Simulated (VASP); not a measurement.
**GaN: single point with PBEsol**

**What was measured.**

From “Studying electronic properties in GaN without electrical contacts using γ-γ vs e−-γ Perturbed Angular Correlations”, 2019, pmc:6823545, for a bulk crystal of GaN: band gap 3.503 ± 0.005 eV (direct).

Crystal: GaN.

```
Ga N
1.0
     3.18258    0.00000    0.00000
    -1.59129    2.75619    0.00000
     0.00000    0.00000    5.18543
Ga N
2 2
Direct
  0.33333 0.66667 0.99919
  0.66667 0.33333 0.49919
  0.33333 0.66667 0.37581
  0.66667 0.33333 0.87581
```

```json
{
  "Program": "VASP 6.6.1",
  "Task": "single point",
  "Functional": "PBEsol",
  "Potentials or basis": "VASP PAW PBE potentials, release 64 (Ga_d, N)",
  "Cutoff": "520 eV",
  "k mesh": "12 × 12 × 6",
  "Occupations": "gaussian, width 0.02 eV",
  "Spin": "no spin polarisation",
  "Dipole correction": "no",
  "Further INCAR settings": "ALGO = Normal; EDIFF = 1e-07; NBANDS = 26"
}
```

```yaml
Pressure: -0.2 GPa
Band_gap_on_the_k_mesh: 1.89 eV, direct
```

Levels at points of the mesh, in eV from the valence-band top:
```
           k point  band 16  band 17  band 18  band 19  band 20  band 21
(0.00, 0.00, 0.00)    -0.04     0.00     0.00     1.89     4.21     9.12
(0.50, 0.00, 0.00)    -2.79    -2.26    -1.01     4.95     5.52     5.95
(0.00, 0.00, 0.50)    -0.54    -0.54    -0.54     4.22     4.22     8.38
(0.50, 0.00, 0.50)    -1.97    -1.92    -1.92     4.30     4.30     7.71
```

Run time: 77 s on 1 thread of Intel(R) Xeon(R) Platinum 8259CL CPU @ 2.50GHz (Skylake/Cascade Lake), with other jobs on the host, peak memory 0.21 GiB.

Against the measured gap of GaN, 3.503 eV (direct; quoted in “Studying electronic properties in GaN without electrical contacts using γ-γ vs e−-γ Perturbed Angular Correlations”, 2019, pmc:6823545), the calculated 1.89 eV is off by -1.61 eV. Spin-orbit coupling on Ga is left out. The value is that of PBEsol, without temperature or zero-point motion. Semilocal functionals fall short of measured gaps as a rule.

Caveat: the PAW data sets were made with another functional, which shifts forces and pressure a little.
